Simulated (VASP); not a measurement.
# CoPdO2: the relaxed cell at several levels

How close do the usual functionals, with and without dispersion, come to the cell of CoPdO2? The levels: LDA, PBEsol, PBE, r2SCAN, PBE + D3(BJ) and r2SCAN + rVV10. The start is a computed cell from the Materials Project.

Method: LDA, spin-polarised from a ferromagnetic start (one magnetic atom a cell); plane waves and PAW (Co, Pd, O), in the first sound run; inputs show where later runs differ, in VASP 6.6.1.

**What experiment says.**

For PdCoO2, delafossite 3R (powdered crystals grown by chemical vapor transport), “Crystal-Chemical Origins of the Ultrahigh Conductivity of Metallic Delafossites” (2023, arxiv:2308.14257) gives, by powder X-ray diffraction: lattice constant a (a, hexagonal setting, CVT-grown) 2.8306 ± 0.0002 Å [Single representative CVT batch; average over all CVT batches is 2.8302 Å; measurement …]; lattice constant c (c, hexagonal setting, CVT-grown) 17.746 ± 0.002 Å [Single representative CVT batch; average over all CVT batches is 17.745 Å; measurement …].

## Step 1: The starting structure

Before any relaxation, the start is as follows. The structure is trigonal, space group R-3m (No. 166). Conventional cell: a = 2.863 Å, b = 2.863 Å, c = 17.873 Å, α = 90.00°, β = 90.00°, γ = 120.00°. Co has 6 O at 1.92 Å nearest. Pd has 2 O at 2.01 Å nearest. Nearest to O lie 3 Co at 1.92 Å and 1 Pd at 2.01 Å. Farther neighbours and most contacts between anions are not listed.

As a file:

```
Co Pd O
1.0
     1.43169    0.82659    5.95777
    -1.43169    0.82659    5.95777
     0.00000   -1.65317    5.95777
Co Pd O
1 1 2
Direct
  0.50000 0.50000 0.50000
  0.00000 0.00000 0.00000
  0.88752 0.88752 0.88752
  0.11248 0.11248 0.11248
```

## Step 2: Relaxation with LDA

Properties are meant for the cell that this level of theory prefers, so cell and atoms are relaxed first (ISIF = 3) until forces and stress are small; EDIFFG sets the threshold. LDA, the lowest rung, knows the local density alone.

INCAR reads:

```
SYSTEM = CoPdO2
PREC = Accurate
ENCUT = 560
EDIFF = 1E-06
NELM = 100
ISMEAR = -1
SIGMA = 0.05
LREAL = .FALSE.
ALGO = Normal
GGA = CA
NBANDS = 23
ISPIN = 2
MAGMOM = 2 0 0 0
LMAXMIX = 4
LORBIT = 11
LWAVE = .FALSE.
LCHARG = .FALSE.
KPAR = 4
IBRION = 2
NSW = 60
ISIF = 3
EDIFFG = -0.01
```

POSCAR reads:

```
CoPdO2
1.0
    1.4316899074      0.8265865534      5.9577715763
   -1.4316899074      0.8265865534      5.9577715763
    0.0000000000     -1.6531731068      5.9577715763
Co Pd O
1 1 2
Direct
    0.5000000000      0.5000000000      0.5000000000
    0.0000000000      0.0000000000      0.0000000000
    0.8875240000      0.8875240000      0.8875240000
    0.1124760000      0.1124760000      0.1124760000
```

KPOINTS reads:

```
Automatic mesh
0
Gamma
11 11 11
0 0 0
```

The projector-augmented-wave data sets are Co, Pd and O (PBE family, release 64).

Started as:

```bash
> mpirun -np 4 vasp_std
```

Log:

```text
[banner, memory and clock lines left out]
running    4 mpi-ranks, on    1 nodes
 distrk:  each k-point on    1 cores,    4 groups
 distr:  one band on    1 cores,    1 groups

 POSCAR found type information on POSCAR CoPdO
 POSCAR found :  3 types and       4 ions
|                                                                             |
|               ----> ADVICE to this user running VASP <----                  |
|                                                                             |
|     You enforced a specific xc type in the INCAR file but a different       |
|     [... a line on the potential file left out ...]
|     I HOPE YOU KNOW WHAT YOU ARE DOING!                                     |
|                                                                             |

 LDA part: xc-table for (Slater(with rela. corr.)+CA(PZ))
 , standard interpolation
 POSCAR, INCAR and KPOINTS ok, starting setup
 FFT: planning ... GRIDC
 FFT: planning ... GRID_SOFT
 FFT: planning ... GRID
 WAVECAR not read
 entering main loop
       N       E                     dE             d eps       ncg     rms          rms(c)
DAV:   1     0.249863441160E+03    0.24986E+03   -0.15648E+04 13472   0.156E+03
DAV:   2    -0.150654036579E+02   -0.26493E+03   -0.23855E+03 14510   0.362E+02
DAV:   3    -0.350313973331E+02   -0.19966E+02   -0.19413E+02 16057   0.112E+02
DAV:   4    -0.353698882890E+02   -0.33849E+00   -0.33804E+00 15953   0.150E+01
DAV:   5    -0.353789144476E+02   -0.90262E-02   -0.90249E-02 17316   0.242E+00    0.289E+01
DAV:   6    -0.612196407887E+02   -0.25841E+02   -0.17371E+02 17671   0.162E+02    0.728E+01
DAV:   7    -0.356746008019E+02    0.25545E+02   -0.26065E+01 19176   0.815E+01    0.269E+01
DAV:   8    -0.303472649838E+02    0.53273E+01   -0.16368E+01 18726   0.109E+02    0.949E+00
DAV:   9    -0.301686386086E+02    0.17863E+00   -0.36763E+00 17925   0.175E+01    0.689E+00
DAV:  10    -0.298272402020E+02    0.34140E+00   -0.52368E-01 20554   0.120E+01    0.240E+00
DAV:  11    -0.298312316890E+02   -0.39915E-02   -0.98890E-02 16099   0.276E+00    0.122E+00
DAV:  12    -0.298293713041E+02    0.18604E-02   -0.82634E-03 19507   0.166E+00    0.539E-01
DAV:  13    -0.298291649670E+02    0.20634E-03   -0.21572E-03 19365   0.752E-01    0.140E-01
DAV:  14    -0.298291330222E+02    0.31945E-04   -0.40915E-04 19276   0.179E-01    0.768E-02
DAV:  15    -0.298291134171E+02    0.19605E-04   -0.15065E-04 20911   0.178E-01    0.344E-02
DAV:  16    -0.298291147285E+02   -0.13114E-05   -0.17939E-05 15371   0.355E-02    0.260E-02
DAV:  17    -0.298291084902E+02    0.62383E-05   -0.75439E-06 20335   0.435E-02    0.834E-03
DAV:  18    -0.298291083036E+02    0.18667E-06   -0.12221E-06  8326   0.117E-02
   1 F= -.29829108E+02 E0= -.29827412E+02  d E =-.298291E+02  mag=     0.0000
 curvature:   0.00 expect dE= 0.000E+00 dE for cont linesearch  0.000E+00
 trial: gam= 0.00000 g(F)=  0.791E-02 g(S)=  0.743E+00 ort = 0.000E+00 (trialstep = 0.100E+01)
 search vector abs. value=  0.751E+00
 bond charge predicted
       N       E                     dE             d eps       ncg     rms          rms(c)
DAV:   1    -0.366402141313E+02   -0.68111E+01   -0.12888E+02 16022   0.121E+02    0.249E+01
DAV:   2    -0.304339343770E+02    0.62063E+01   -0.20236E+01 17174   0.566E+01    0.740E+00
DAV:   3    -0.303355311639E+02    0.98403E-01   -0.42524E+00 18938   0.462E+01    0.934E+00
DAV:   4    -0.297925978862E+02    0.54293E+00   -0.43032E+00 19197   0.278E+01    0.280E+00
DAV:   5    -0.296921885327E+02    0.10041E+00   -0.23479E-01 18508   0.898E+00    0.153E+00
DAV:   6    -0.296732854821E+02    0.18903E-01   -0.37981E-02 18902   0.233E+00    0.577E-01
DAV:   7    -0.296692387459E+02    0.40467E-02   -0.12664E-02 17891   0.149E+00    0.117E-01
DAV:   8    -0.296693620547E+02   -0.12331E-03   -0.15202E-03 15273   0.287E-01    0.684E-02
DAV:   9    -0.296693556915E+02    0.63633E-05   -0.49990E-05 19682   0.828E-02    0.226E-02
DAV:  10    -0.296693566195E+02   -0.92803E-06   -0.10064E-05 16940   0.272E-02    0.502E-03
DAV:  11    -0.296693565097E+02    0.10977E-06   -0.51790E-07  8837   0.118E-02
   2 F= -.29669357E+02 E0= -.29668337E+02  d E =0.159752E+00  mag=     0.0000
[... from here on, the cycles between the ionic steps are left out ...]
   3 F= -.30005767E+02 E0= -.30004667E+02  d E =-.176659E+00  mag=    -0.0000
   4 F= -.30005866E+02 E0= -.30004769E+02  d E =-.176758E+00  mag=    -0.0000
   5 F= -.30005815E+02 E0= -.30004720E+02  d E =-.176706E+00  mag=     0.0000
   6 F= -.30008330E+02 E0= -.30007225E+02  d E =-.251511E-02  mag=     0.0000
   7 F= -.30008485E+02 E0= -.30007377E+02  d E =-.267030E-02  mag=     0.0000
   8 F= -.30008583E+02 E0= -.30007467E+02  d E =-.978552E-04  mag=     0.0000
   9 F= -.30008784E+02 E0= -.30007672E+02  d E =-.299636E-03  mag=    -0.0000
  10 F= -.30008784E+02 E0= -.30007672E+02  d E =-.299513E-03  mag=    -0.0000
 curvature:  -0.28 expect dE=-0.853E-05 dE for cont linesearch -0.826E-06
 ZBRENT: accuracy reached
 trial: gam=-0.02595 g(F)=  0.137E-04 g(S)=  0.169E-04 ort = 0.610E-04 (trialstep = 0.860E+00)
 search vector abs. value=  0.283E-04
 bond charge predicted
       N       E                     dE             d eps       ncg     rms          rms(c)
DAV:   1    -0.300088962504E+02   -0.11181E-03   -0.40485E-03 13712   0.616E-01    0.893E-02
DAV:   2    -0.300088202041E+02    0.76046E-04   -0.35967E-04 17486   0.325E-01    0.473E-02
DAV:   3    -0.300088289757E+02   -0.87716E-05   -0.25222E-04 18286   0.344E-01    0.611E-02
DAV:   4    -0.300087944115E+02    0.34564E-04   -0.96099E-05 19222   0.194E-01    0.177E-02
DAV:   5    -0.300087928311E+02    0.15804E-05   -0.40249E-06 14486   0.266E-02    0.878E-03
DAV:   6    -0.300087924840E+02    0.34713E-06   -0.18546E-06  8964   0.131E-02
  11 F= -.30008792E+02 E0= -.30007682E+02  d E =-.813363E-05  mag=     0.0000
 trial-energy change:   -0.000008  1 .order   -0.000006   -0.000025    0.000012
 step:   0.5806(harm=  0.5806)  dis= 0.00026  next Energy=   -30.008793 (dE=-0.843E-05)
 reached required accuracy - stopping structural energy minimisation
```

It took 21 min on 4 MPI ranks of AMD EPYC 9R14 (Zen 4), shared host; peak memory 2 GiB.

The logs omit lines about the potential files and the build; timing stands in the text.

Parts of OUTCAR (step 2):

```text
ion  position               nearest neighbor table
   1  0.500  0.500  0.500-   4 1.92   3 1.92   4 1.92   4 1.92   3 1.92   3 1.92
   2  0.000  0.000  0.000-   3 2.01   4 2.01
   3  0.888  0.888  0.888-   1 1.92   1 1.92   1 1.92   2 2.01
   4  0.112  0.112  0.112-   1 1.92   1 1.92   1 1.92   2 2.01

  LATTYP: Found a trigonal (rhomboedric) cell.
 ALAT       =     6.1828814865
 COS(alpha) =     0.8927626487

 Subroutine GETGRP returns: Found 12 space group operations
 (whereof 12 operations were pure point group operations)

The static configuration has the point symmetry D_3d.

 Found    146 irreducible k-points:

   k-points           NKPTS =    146   k-points in BZ     NKDIM =    146   number of bands    NBANDS=     23

   dimension x,y,z NGX =    48 NGY =   48 NGZ =   48
   dimension x,y,z NGXF=    96 NGYF=   96 NGZF=   96

   ENCUT  =  560.0 eV  41.16 Ry    6.42 a.u.  11.93 11.93 11.93*2*pi/ulx,y,z

   NELECT =      31.0000    total number of electrons

 k-points in reciprocal lattice and weights: Automatic mesh
   0.00000000  0.00000000  0.00000000       0.001
   0.09090909  0.00000000 -0.00000000       0.005
   0.18181818  0.00000000 -0.00000000       0.005
   0.27272727 -0.00000000  0.00000000       0.005
   0.36363636 -0.00000000 -0.00000000       0.005
   0.45454545 -0.00000000 -0.00000000       0.005
   0.09090909  0.09090909 -0.00000000       0.005
   0.18181818  0.09090909 -0.00000000       0.009
   0.27272727  0.09090909 -0.00000000       0.009
[...]
0.45454545  0.45454545  0.45454545       0.002
  -0.45454545  0.45454545  0.45454545       0.005

 average (electrostatic) potential at core
       1 -80.1747       2 -72.2249       3 -68.1678       4 -68.1678

 E-fermi :   8.1724

 spin component 1
 k-point     1 :       0.0000    0.0000    0.0000
  band No.  band energies     occupation
    ...
     12       6.5048      1.00000
     13       6.5048      1.00000
     14       6.7381      1.00000
     15       6.7381      1.00000
     16       7.2821      1.00000
     17      10.4652      0.00000
     18      10.4652      0.00000
     19      11.5442      0.00000
     20      14.6774      0.00000
     21      18.0687      0.00000
    ...

 k-point     2 :       0.0909    0.0000   -0.0000
  band No.  band energies     occupation
    ...
     12       6.3794      1.00000
     13       6.5160      1.00000
     14       6.8362      1.00000
     15       6.9872      1.00000
     16       7.3212      1.00000
     17      10.2478      0.00000
     18      10.3817      0.00000
     19      11.6684      0.00000
     20      15.1210      0.00000
     21      18.3007      0.00000
    ...

 k-point     3 :       0.1818    0.0000   -0.0000
  band No.  band energies     occupation
    ...
     12       6.1872      1.00000
     13       6.5007      1.00000
     14       6.9738      1.00000
     15       7.4179      1.00000
     16       7.4502      1.00000
     17       9.8269      0.00000
     18      10.1842      0.00000
     19      11.9076      0.00000
     20      16.1735      0.00000
     21      18.9238      0.00000
    ...

 k-point     4 :       0.2727   -0.0000    0.0000
  band No.  band energies     occupation
    ...
     12       6.5145      1.00000
     13       6.8415      1.00000
     14       7.0951      1.00000
     15       7.6141      0.99999
     16       7.6639      0.99996
     17       9.5557      0.00000
     18      10.0056      0.00000
     19      12.0408      0.00000
     20      17.4077      0.00000
     21      19.4648      0.00000
    ...

 k-point     5 :       0.3636   -0.0000   -0.0000
  band No.  band energies     occupation
    ...
     12       6.6354      1.00000
     13       7.4993      1.00000
     14       7.5028      1.00000
     15       7.6064      0.99999
     16       7.9419      0.99014
     17       9.5629      0.00000
     18       9.9484      0.00000
     19      11.9809      0.00000
     20      18.4201      0.00000
     21      18.5351      0.00000
    ...

 k-point     6 :       0.4545   -0.0000   -0.0000
  band No.  band energies     occupation
    ...
     11       6.6288      1.00000
     12       6.8421      1.00000
     13       7.3622      1.00000
     14       7.5921      0.99999
     15       7.9454      0.98944
     16       8.9787      0.00000
     17       9.6700      0.00000
     18       9.9629      0.00000
     19      11.7596      0.00000
     20      17.1284      0.00000
    ...

  Total        0.0014006      0.0014006      0.0283479     -0.0000000      0.0000000     -0.0000000
  in kB        0.0573253      0.0573253      1.1602475     -0.0000000      0.0000000     -0.0000000
  external PRESSURE =       0.4249661 kB  Pullay stress =       0.0000000 kB

  energy-cutoff  :      560.00
  volume of cell :       39.15
      direct lattice vectors                 reciprocal lattice vectors
     1.393057279  0.804281995  5.823081077     0.358922786  0.207224167  0.057243464
    -1.393057279  0.804281995  5.823081077    -0.358922786  0.207224167  0.057243464
     0.000000000 -1.608563990  5.823081077     0.000000000 -0.414448335  0.057243464

 POSITION                                       TOTAL-FORCE (eV/Angst)
 -----------------------------------------------------------------------------------
      0.00000      0.00000      8.73462         0.000000      0.000000      0.000000
      0.00000      0.00000     17.46924        -0.000000      0.000000      0.000000
      0.00000      0.00000     15.50607         0.000000     -0.000000     -0.001003
      0.00000      0.00000      1.96317         0.000000      0.000000      0.001003
 -----------------------------------------------------------------------------------
    total drift:                               -0.000000      0.000000     -0.000000

  FREE ENERGIE OF THE ION-ELECTRON SYSTEM (eV)
  ---------------------------------------------------
  free  energy   TOTEN  =       -30.0087924840 eV

  energy  without entropy=      -30.0065714139  energy(sigma->0) =      -30.00768195

 reached required accuracy - stopping structural energy minimisation

 total charge
# of ion       s       p       d       tot
------------------------------------------
    1        0.461   0.741   7.426   8.628
    2        0.490   0.531   8.484   9.504
    3        1.542   3.450   0.000   4.992
    4        1.542   3.450   0.000   4.992
--------------------------------------------------
tot          4.035   8.173  15.910  28.117

 magnetization (x)
# of ion       s       p       d       tot
------------------------------------------
    1        0.000   0.000   0.000   0.000
    2        0.000   0.000  -0.000   0.000
    3       -0.000   0.000   0.000  -0.000
    4       -0.000   0.000   0.000  -0.000
--------------------------------------------------
tot         -0.000   0.000   0.000   0.000

[... 1 further part left out ...]
```

CONTCAR:

```
CoPdO2
   1.00000000000000
     1.3930572786913937    0.8042819948182784    5.8230810771613735
    -1.3930572786913937    0.8042819948182784    5.8230810771613735
     0.0000000000000000   -1.6085639896365569    5.8230810771613735
  Co              Pd              O
     1     1     2
Direct
     0.5000000000000000    0.5000000000000000    0.5000000000000000
     1.0000000000000000    1.0000000000000000    1.0000000000000000
     0.8876214369833099    0.8876214369833099    0.8876214369833099
     0.1123785630166903    0.1123785630166903    0.1123785630166903
```

The moments of the start collapse, so the state is non-magnetic; other starts or orders were not tried. The PAW data sets were made with PBE, though LDA sets exist; this is a small mismatch. Oxides and halides of Co are often magnetic insulators, and a metal at this level, without U or exact exchange, may be an artefact. The run keeps the 12 symmetry operations of its start, so it cannot find a distortion of lower symmetry.

Step by step:

```csv
step,energy less that of the first step (eV),largest force (eV/Å),pressure (GPa),volume (Å³)
1,0.0000,0.2863,-17.08,42.30
2,0.1598,0.6646,32.36,35.77
3,-0.1767,0.0683,-0.60,39.36
4,-0.1768,0.0765,-0.27,39.30
5,-0.1767,0.0849,0.15,39.24
6,-0.1792,0.0909,0.34,39.14
7,-0.1794,0.0916,0.37,39.11
8,-0.1795,0.0578,-0.51,39.22
9,-0.1797,0.0096,-0.16,39.17
10,-0.1797,0.0119,-0.08,39.17
11,-0.1797,0.0010,0.04,39.15
```

```csv
"conventional cell, symmetrised",before,after,change
a (Å),2.863,2.786,-2.7 %
b (Å),2.863,2.786,-2.7 %
c (Å),17.873,17.469,-2.3 %
volume (Å³/atom),10.58,9.79,-7.5 %
```

Final coordinates:

```cif
data_structure
_symmetry_space_group_name_H-M 'P 1'
_symmetry_Int_Tables_number 1
_cell_length_a 6.0412
_cell_length_b 6.0412
_cell_length_c 6.0412
_cell_angle_alpha 26.664
_cell_angle_beta 26.664
_cell_angle_gamma 26.664
_cell_volume 39.15
loop_
_atom_site_label
_atom_site_type_symbol
_atom_site_fract_x
_atom_site_fract_y
_atom_site_fract_z
_atom_site_occupancy
Co1 Co 0.50000 0.50000 0.50000 1
Pd2 Pd 0.00000 0.00000 0.00000 1
O3 O 0.88762 0.88762 0.88762 1
O4 O 0.11238 0.11238 0.11238 1
```

This step gave:

```
electrons                       : 31
bands                           : 23
irreducible k-points            : 146
symmetry operations             : 12
free energy (TOTEN)             : -30.01 eV
energy at zero smearing         : -30.01 eV
Fermi energy                    : 8.172 eV
pressure                        : 0.04250 GPa
metallic                        : yes
SCF cycles over all ionic steps : 89
```

The spin moment in the PAW sphere vanishes on all atoms.

It ends with a largest force of 0.001 eV/Å and a pressure of 0.04 GPa. The conventional cell has a = 2.786 and c = 17.469 Å.

[end of part 1 of 3]

[Lines on the potential files, build, host, timing and source positions are cut from VASP's logs without a mark.]

[Logs are printed without paths, hosts, clocks, repeated set-up lines and the standing remarks that a program may print on its own settings, such as how far it seeks lower states.]

[Hosts, paths, dates, database ids (printed as entryN), source tags and the programs' standing remarks are cut or masked in the printed files.]

[A measured line is paired with the nearest computed mode of its activity, which favours agreement.]

[In band tables of VASP the shares of atoms and orbitals are scaled to a sum of 1 inside the atoms' spheres.]
